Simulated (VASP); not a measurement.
# Y8As7 (a cell with a defect) in VASP: a series of runs

Runs on Y8As7 (a cell with a defect). Level: PBE. Tasks: single point.

Everything below comes from runs of VASP 6.6.1. Logs are shortened: lines on timing, memory, paths and dates and some standing lists are left out, and cuts for length are marked.

## Step 1: Starting point

The cell holds a defect, 15 atoms: a = 8.271 Å, b = 8.271 Å, c = 8.271 Å, α = 60.00°, β = 60.00°, γ = 60.00°.

## Step 2: Single point, PBE

INCAR reads:

```
SYSTEM = Y8As7
ALGO     = Fast           ! electronic algorithm
EDIFF    = 1E-6           ! SCF threshold, eV
ENCUT    = 520            ! plane-wave cutoff, eV
GGA      = PE             ! functional
ISIF     = 2              ! what is computed and relaxed
ISMEAR   = 0              ! smearing method
LASPH    = .TRUE.         ! aspherical terms in the spheres
LCHARG   = .FALSE.        ! write CHGCAR
LREAL    = Auto         
LWAVE    = .FALSE.        ! write WAVECAR
NBANDS   = 74             ! bands
NELM     = 80             ! most SCF steps
PREC     = Accurate       ! precision mode
SIGMA    = 0.1            ! smearing width, eV
```

KPOINTS reads:

```
k-points
0
G
  2 2 2
  0 0 0
```

POSCAR reads:

```
Y8As7
1.0
    0.0000000000      5.8482840000      5.8482840000
    5.8482840000      0.0000000000      5.8482840000
    5.8482840000      5.8482840000      0.0000000000
Y As
8 7
Direct
    0.0005639261     -0.0009585718     -0.0001458547
    0.0034626396      0.0020046051      0.4969237985
    0.0034909385      0.4961236493      0.0027510634
    0.0034812776      0.4961336522      0.4969193528
    0.4976054514      0.0019881045      0.0027974018
    0.4976118636      0.0019820344      0.4969055025
    0.4976318695      0.4961009930      0.0027838080
    0.5005573430      0.4990592967      0.4998374737
    0.2505392180      0.2490669913      0.2498453392
    0.2505336608      0.2490833209      0.7498396111
    0.2505502469      0.7490662218      0.2498462797
    0.2505414409      0.7490840903      0.7498432874
    0.7505451172      0.2490874246      0.2498266158
    0.7505409279      0.2491011893      0.7498265303
    0.7505503324      0.7490822094      0.2498391836
```

Potentials or basis: VASP PAW PBE potentials, release 64 (Y_sv, As).

Started as:

```console
cat potpaw_PBE.64/Y_sv/POTCAR potpaw_PBE.64/As/POTCAR > POTCAR
mpirun -np 1 vasp_std > vasp.out
```

OUTCAR:

```text
SYSTEM = Y8As7
   EDIFF = 1E-6
   ENCUT = 520
   GGA = PE
   ISIF = 2
   ISMEAR = 0
   LASPH = .TRUE.
   LREAL = Auto
   NELM = 80
   PREC = Accurate

 ion  position               nearest neighbor table
   1  0.001  0.999  1.000-  12 2.92  15 2.92  11 2.92  10 2.92  13 2.92  14 2.92   4 4.14   5 4.14
                             3 4.14   7 4.14   6 4.14   2 4.14   2 4.14   6 4.14   7 4.14   3 4.14
   2  0.003  0.002  0.497-   9 2.89  12 2.92  14 2.92  13 2.92  11 2.92   6 4.09   5 4.09   4 4.09
                             3 4.09   8 4.14   1 4.14   1 4.14   8 4.14   3 4.18   4 4.18   5 4.18
   3  0.003  0.496  0.003-   9 2.89  10 2.92  13 2.92  12 2.92  15 2.92   5 4.09   2 4.09   7 4.09
                             4 4.09   8 4.14   1 4.14   1 4.14   8 4.14   4 4.18   7 4.18   2 4.18
   4  0.003  0.496  0.497-   9 2.89  10 2.92  14 2.92  11 2.92  15 2.92   2 4.09   6 4.09   7 4.09
                             3 4.09   1 4.14   8 4.14   8 4.14   1 4.14   3 4.18   7 4.18   6 4.18
   5  0.498  0.002  0.003-   9 2.89  11 2.92  15 2.92  10 2.92  14 2.92   6 4.09   7 4.09   3 4.09
                             2 4.09   8 4.14   1 4.14   1 4.14   8 4.14   2 4.18   3 4.18   7 4.18
   6  0.498  0.002  0.497-   9 2.89  15 2.92  12 2.92  10 2.92  13 2.92   5 4.09   7 4.09   2 4.09
                             4 4.09   8 4.14   1 4.14   1 4.14   8 4.14   4 4.18   2 4.18   7 4.18
   7  0.498  0.496  0.003-   9 2.89  13 2.92  14 2.92  11 2.92  12 2.92   5 4.09   6 4.09   4 4.09
                             3 4.09   8 4.14   1 4.14   1 4.14   8 4.14   3 4.18   4 4.18   6 4.18
   8  0.501  0.499  0.500-  14 2.92  13 2.92  11 2.92  10 2.92  15 2.92  12 2.92   2 4.14   6 4.14
                             5 4.14   3 4.14   7 4.14   4 4.14   4 4.14   7 4.14   3 4.14   5 4.14
   9  0.251  0.249  0.250-   7 2.89   5 2.89   6 2.89   2 2.89   4 2.89   3 2.89
  10  0.251  0.249  0.750-   3 2.92   8 2.92   4 2.92   1 2.92   5 2.92   6 2.92
  11  0.251  0.749  0.250-   1 2.92   8 2.92   5 2.92   4 2.92   2 2.92   7 2.92
  12  0.251  0.749  0.750-   1 2.92   6 2.92   8 2.92   2 2.92   3 2.92   7 2.92
  13  0.751  0.249  0.250-   8 2.92   7 2.92   3 2.92   1 2.92   2 2.92   6 2.92
  14  0.751  0.249  0.750-   8 2.92   7 2.92   4 2.92   2 2.92   1 2.92   5 2.92
  15  0.751  0.749  0.250-   1 2.92   6 2.92   8 2.92   5 2.92   4 2.92   3 2.92

  LATTYP: Found a face centered cubic cell.
 ALAT       =    11.6965680000

  Lattice vectors:

 A1 = (   0.0000000000,   5.8482840000,   5.8482840000)
 A2 = (   5.8482840000,   0.0000000000,   5.8482840000)
 A3 = (   5.8482840000,   5.8482840000,   0.0000000000)

Analysis of symmetry for initial positions (statically):
=====================================================================
 Subroutine PRICEL returns:
 Original cell was already a primitive cell.

 Routine SETGRP: Setting up the symmetry group for a
 face centered cubic supercell.

 Subroutine GETGRP returns: Found  1 space group operations
 (whereof  1 operations were pure point group operations)
 out of a pool of 48 trial point group operations.

The static configuration has the point symmetry C_1 .

Analysis of symmetry for dynamics (positions and initial velocities):
=====================================================================
 Subroutine PRICEL returns:
 Original cell was already a primitive cell.

 Routine SETGRP: Setting up the symmetry group for a
 face centered cubic supercell.

 Subroutine GETGRP returns: Found  1 space group operations
 (whereof  1 operations were pure point group operations)
 out of a pool of 48 trial point group operations.

The dynamic configuration has the point symmetry C_1 .

 Subroutine INISYM returns: Found  1 space group operations
 (whereof  1 operations are pure point group operations),
 and found     1 'primitive' translations

----------------------------------------------------------------------------------------

                                     Primitive cell

  volume of cell :     400.0510

  direct lattice vectors                    reciprocal lattice vectors
     0.000000000  5.848284000  5.848284000    -0.085495164  0.085495164  0.085495164
     5.848284000  0.000000000  5.848284000     0.085495164 -0.085495164  0.085495164
     5.848284000  5.848284000  0.000000000     0.085495164  0.085495164 -0.085495164

  length of vectors
     8.270722549  8.270722549  8.270722549     0.148081968  0.148081968  0.148081968

  position of ions in fractional coordinates (direct lattice)
     0.000563926  0.999041428  0.999854145
     0.003462640  0.002004605  0.496923798
     0.003490939  0.496123649  0.002751063
     0.003481278  0.496133652  0.496919353
     0.497605451  0.001988105  0.002797402
     0.497611864  0.001982034  0.496905502
     0.497631869  0.496100993  0.002783808
     0.500557343  0.499059297  0.499837474
     0.250539218  0.249066991  0.249845339
     0.250533661  0.249083321  0.749839611
     0.250550247  0.749066222  0.249846280
     0.250541441  0.749084090  0.749843287
     0.750545117  0.249087425  0.249826616
     0.750540928  0.249101189  0.749826530
     0.750550332  0.749082209  0.249839184

  ion indices of the primitive-cell ions
   primitive index   ion index
                 1           1
                 2           2
                 3           3
                 4           4
                 5           5
                 6           6
                 7           7
                 8           8
                 9           9
                10          10
                11          11
                12          12
                13          13
                14          14
                15          15

----------------------------------------------------------------------------------------

 KPOINTS: k-points

Automatic generation of k-mesh.
 Grid dimensions read from file:
 generate k-points for:    2    2    2

 Generating k-lattice:

  Cartesian coordinates                     Fractional coordinates (reciprocal lattice)
    -0.042747582  0.042747582  0.042747582     0.500000000  0.000000000  0.000000000
     0.042747582 -0.042747582  0.042747582     0.000000000  0.500000000  0.000000000
     0.042747582  0.042747582 -0.042747582     0.000000000  0.000000000  0.500000000

  Length of vectors
     0.074040984  0.074040984  0.074040984

  Shift w.r.t. Gamma in fractional coordinates (k-lattice)
     0.000000000  0.000000000  0.000000000

 Subroutine IBZKPT returns following result:
 ===========================================

 Found      8 irreducible k-points:

 Following reciprocal coordinates:
            Coordinates               Weight
  0.000000  0.000000  0.000000      1.000000
  0.500000  0.000000  0.000000      1.000000
  0.000000  0.500000  0.000000      1.000000
  0.000000  0.000000  0.500000      1.000000
  0.500000  0.500000  0.500000      1.000000
  0.500000  0.500000  0.000000      1.000000
  0.000000  0.500000  0.500000      1.000000
  0.500000  0.000000  0.500000      1.000000
   k-points           NKPTS =      8   k-points in BZ     NKDIM =      8   number of bands    NBANDS=     74
   number of dos      NEDOS =    301   number of ions     NIONS =     15
   total plane-waves  NPLWV = 262144
   dimension x,y,z NGX =    64 NGY =   64 NGZ =   64
   dimension x,y,z NGXF=   128 NGYF=  128 NGZF=  128
   ions per type =               8   7
   NGX,Y,Z   is equivalent  to a cutoff of  12.86, 12.86, 12.86 a.u.
   NGXF,Y,Z  is equivalent  to a cutoff of  25.73, 25.73, 25.73 a.u.
 SYSTEM =  Y8As7
   PREC   = accura    normal or accurate (medium, high low for compatibility)
   ISTART =      0    job   : 0-new  1-cont  2-samecut
   ICHARG =      2    charge: 1-file 2-atom 10-const
   ISPIN  =      1    spin polarized calculation?
   LNONCOLLINEAR =      F non collinear calculations
   LSORBIT =      F    spin-orbit coupling
   LASPH  =      T    aspherical Exc in radial PAW
   ENCUT  =  520.0 eV  38.22 Ry    6.18 a.u.  15.38 15.38 15.38*2*pi/ulx,y,z
   NELM   =     80;   NELMIN=  2; NELMDL= -5     # of ELM steps
   EDIFF  = 0.1E-05   stopping-criterion for ELM
   LREAL  =      T    real-space projection
   EDIFFG = 0.1E-04   stopping-criterion for IOM
   NSW    =      0    number of steps for IOM
   IBRION =     -1    ionic relax: 0-MD 1-quasi-New 2-CG
   NFREE  =      0    steps in history (QN), initial steepest desc. (CG)
   ISIF   =      2    stress and relaxation
   ISYM   =      2    0-nonsym 1-usesym 2-fastsym
   POTIM  = 0.5000    time-step for ionic-motion
   TEBEG  =    0.0;   TEEND  =   0.0 temperature during run
   PSTRESS=    0.0 pullay stress
   NELECT =     123.0000    total number of electrons
   NUPDOWN=      -1.0000    fix difference up-down
   EMIN   =  10.00;   EMAX   =-10.00  energy-range for DOS
   EFERMI =   0.00;   METHOD = LEGACY
   ISMEAR =     0;   SIGMA  =   0.10  broadening in eV -4-tet -1-fermi 0-gaus
   EFERMI_NEDOS =   21; number of points for ismear=-14 and -15
   IALGO  =     68    algorithm
   IMIX   =      4    mixing-type and parameters
     AMIX     =   0.40;   BMIX     =  1.00
     AMIX_MAG =   1.60;   BMIX_MAG =  1.00
  volume/ion in A,a.u.               =      26.67       179.98
  Fermi-wavevector in a.u.,A,eV,Ry     =   1.104938  2.088031 16.611203  1.220889
  Thomas-Fermi vector in A             =   2.241418
   LORBIT       =      0    0 simple, 1 ext, 2 COOP (PROOUT), +10 PAW based schemes
   GGA     = PE    functional components
   LHFCALC =     F    Hartree Fock is set to
   AEXX    =    0.0000 exact exchange contribution
   IVDW    =     0    specifies the selected vdW correction
   LEPSILON=     F    determine dielectric tensor
   LRPA    =     F    only Hartree local field effects (RPA)
 non-spin polarized calculation
 RMM-DIIS sequential band-by-band and
 Gauss-broadening in eV      SIGMA  =   0.10
  energy-cutoff  :      520.00
  volume of cell :      400.05
 maximum number of plane-waves:     10849
 NGX is ok and might be reduce to    64
   NGX = 31   NGY = 31   NGZ = 31

 number of electron     122.9999994 magnetization

 Free energy of the ion-electron system (eV)
  ---------------------------------------------------
  ext. energy  EPLUGINS =         0.00000000
  ---------------------------------------------------
  free energy    TOTEN  =      -105.53649972 eV

  energy without entropy =     -105.50692120  energy(sigma->0) =     -105.52171046

 E-fermi :   3.8105     XC(G=0):  -9.6447

 val. band max:        3.6018667290   @ k =   0.0000   0.0000   0.0000
 cond. band min:       3.8745183035   @ k =   0.5000   0.0000   0.5000
 fundamental gap:      0.2726515745
 Fermi energy:         3.8104756736

 k-point     1 :       0.0000    0.0000    0.0000
  band No.  band energies     occupation
      1     -39.1678      2.00000
      2     -39.1605      2.00000
      3     -39.1605      2.00000
      4     -39.1605      2.00000
      5     -39.1569      2.00000
      6     -39.1568      2.00000
[... 65 lines left out ...]
     72       7.0034      0.00000
     73       7.2577      0.00000
[... 530 lines left out ...]
     72       6.2744      0.00000
     73       6.4404      0.00000
 [bands above 73 left out]

------------------------ aborting loop because EDIFF is reached ----------------------------------------

  FORCE on cell =-STRESS in cart. coord.  units (eV):
  Direction    XX          YY          ZZ          XY          YZ          ZX
  --------------------------------------------------------------------------------------
  -------------------------------------------------------------------------------------
  Total       -3.9214925     -3.9431327     -3.9415662     -0.0058359     -0.0083299      0.0050052
  in kB      -15.7053135    -15.7919812    -15.7857075     -0.0233725     -0.0333605      0.0200456
  external PRESSURE =     -15.7610007 kB  Pullay stress =       0.0000000 kB

 VOLUME and BASIS-vectors are now :
 -----------------------------------------------------------------------------
  energy-cutoff  :      520.00
  volume of cell :      400.05
      direct lattice vectors                 reciprocal lattice vectors
     0.000000000  5.848284000  5.848284000    -0.085495164  0.085495164  0.085495164
     5.848284000  0.000000000  5.848284000     0.085495164 -0.085495164  0.085495164
     5.848284000  5.848284000  0.000000000     0.085495164  0.085495164 -0.085495164

 POSITION                                       TOTAL-FORCE (eV/Angst)
 -----------------------------------------------------------------------------------
     11.69011      5.85073      5.84598         0.003285     -0.001641      0.001077
      2.91787      2.92640      0.03197         0.002416     -0.000832      0.002754
      2.91756      0.03650      2.92189         0.003649      0.001617      0.000882
      5.80766      2.92649      2.92189         0.001034     -0.000914      0.000599
      0.02799      2.92650      2.92176         0.004108     -0.001274      0.001466
      2.91764      5.81622      2.92177         0.003614     -0.002566      0.001372
      2.91762      2.92657      5.81163         0.003305     -0.001696     -0.001119
      5.84183      5.85059      5.84604         0.003388     -0.001007      0.000741
      2.91778      2.92639      2.92184        -0.002916      0.000578     -0.000677
      5.84199      5.85047      2.92190        -0.003969      0.001585     -0.000796
      5.84192      2.92646      5.84604        -0.002901      0.000424     -0.000830
      8.76615      5.85053      5.84609        -0.003486      0.001099     -0.001284
      2.91779      5.85046      5.84614        -0.003527      0.001713     -0.001281
      5.84201      8.77457      5.84619        -0.003921      0.002153     -0.001779
      5.84198      5.85056      8.77028        -0.004079      0.000761     -0.001125
 -----------------------------------------------------------------------------------
    total drift:                               -0.039568      0.010520     -0.008885

  FREE ENERGIE OF THE ION-ELECTRON SYSTEM (eV)
  ---------------------------------------------------
  free  energy   TOTEN  =      -105.5364997216 eV

  energy  without entropy=     -105.5069212047  energy(sigma->0) =     -105.52171046
```

It took 12 min on 1 thread of AMD EPYC 9R45 (Zen 5), shared host; peak memory 0.65 GiB.

What came out:

- Free energy: -105.5365 eV
- Pressure: -1.6 GPa
- Largest force: 0.005 eV/Å
- Band gap on the k mesh: none (metal or under the smearing width)

Forces on the atoms (eV/Å):
```
Y    0.003 -0.002  0.001
Y    0.002 -0.001  0.003
Y    0.004  0.002  0.001
Y    0.001 -0.001  0.001
Y    0.004 -0.001  0.001
Y    0.004 -0.003  0.001
Y    0.003 -0.002 -0.001
Y    0.003 -0.001  0.001
As  -0.003  0.001 -0.001
As  -0.004  0.002 -0.001
As  -0.003  0.000 -0.001
As  -0.003  0.001 -0.001
As  -0.004  0.002 -0.001
As  -0.004  0.002 -0.002
As  -0.004  0.001 -0.001
```

Caveat: the k mesh is coarse (spacing up to 0.47 Å⁻¹), so the values aren't converged.

## Step 3: Single point, PBE

INCAR reads:

```
PREC     = Accurate       # precision mode
ENCUT    = 520            # plane-wave cutoff, eV
EDIFF    = 1E-7           # SCF threshold, eV
ISMEAR   = 0              # smearing method
SIGMA    = 0.1            # smearing width, eV
LREAL    = Auto         
LASPH    = True           # aspherical terms in the spheres
NELM     = 60             # most SCF steps
ALGO     = Fast           # electronic algorithm
ISIF     = 2              # what is computed and relaxed
LWAVE    = False          # write WAVECAR
LCHARG   = False          # write CHGCAR
GGA      = PE             # functional
NBANDS   = 74             # bands
```

KPOINTS reads:

```
regular mesh
0
Gamma
  2 2 2
```

POSCAR reads:

```
Y8As7
1.0
    0.0000000000      5.8482840000      5.8482840000
    5.8482840000      0.0000000000      5.8482840000
    5.8482840000      5.8482840000      0.0000000000
Y As
8 7
Direct
    0.0131932717     -0.0050768738     -0.0044358311
   -0.0132399521      0.0090445334      0.5017210177
    0.0051176550      0.4944639316     -0.0051364640
    0.0051188520      0.4944652996      0.5048002970
    0.5034034770     -0.0040828216      0.0294748853
    0.5034037335     -0.0040820521      0.4704506484
    0.4906275071      0.5123814097     -0.0018822615
    0.5045415031      0.4862556264      0.5042246580
    0.2371670904      0.2623466131      0.2498663711
    0.3238012210      0.1761991210      0.7496232228
    0.2467295535      0.7474318108      0.2635650902
    0.2467297245      0.7474319818      0.7415186232
    0.7523119602      0.2529870300      0.2358582449
    0.7523116182      0.2529863461      0.7580890395
    0.7691627151      0.7304631581      0.2498107137
```

Potentials or basis: VASP PAW PBE potentials, release 64 (Y_sv, As).

Started as:

```console
cat potpaw_PBE.64/Y_sv/POTCAR potpaw_PBE.64/As/POTCAR > POTCAR
mpirun -np 1 vasp_std > vasp.out
```

It took 16 min on 1 thread of AMD EPYC 9R45 (Zen 5), shared host; peak memory 0.63 GiB.

Results (log left out):

| Property | Result |
| --- | --- |
| Free energy | -104.7435 eV |
| Pressure | -1.2 GPa |
| Largest force | 1.711 eV/Å |
| Band gap on the k mesh | none (metal or under the smearing width) |

Forces on the atoms (eV/Å):
```
Y    0.008 -0.008 -0.058
Y   -0.144  0.144  0.090
Y   -0.191  0.088  0.004
Y   -0.088  0.191  0.004
Y   -0.401 -0.214  0.007
Y    0.214  0.401  0.007
Y   -0.136  0.136 -0.084
Y    0.011 -0.011  0.073
As  -0.220  0.220 -0.004
As   1.210 -1.210 -0.014
As  -0.154 -0.008  0.060
As   0.008  0.154  0.060
As   0.009  0.154 -0.072
As  -0.154 -0.009 -0.072
As   0.029 -0.029 -0.001
```

Stress tensor (GPa, compression positive):
```
-0.65  0.80  0.01
 0.80 -0.65 -0.01
 0.01 -0.01 -2.34
```

Levels at points of the mesh, in eV from the Fermi level:
```
           k point  band 59  band 60  band 61  band 62  band 63  band 64
(0.00, 0.00, 0.00)    -0.72    -0.61    -0.53    -0.30    -0.07     0.05
(0.50, 0.00, 0.00)    -1.48    -1.46    -0.24     0.14     0.79     0.92
(0.00, 0.50, 0.00)    -1.48    -1.46    -0.24     0.14     0.79     0.92
(0.00, 0.00, 0.50)    -1.53    -1.41    -0.26     0.04     0.61     0.87
(0.50, 0.50, 0.00)    -0.94    -0.87    -0.33     0.03     0.13     0.71
(0.00, 0.50, 0.50)    -0.88    -0.83    -0.24     0.02     0.11     0.54
```

Caveat: the k mesh is coarse (spacing up to 0.47 Å⁻¹), so the values aren't converged.

[end of part 1 of 2]
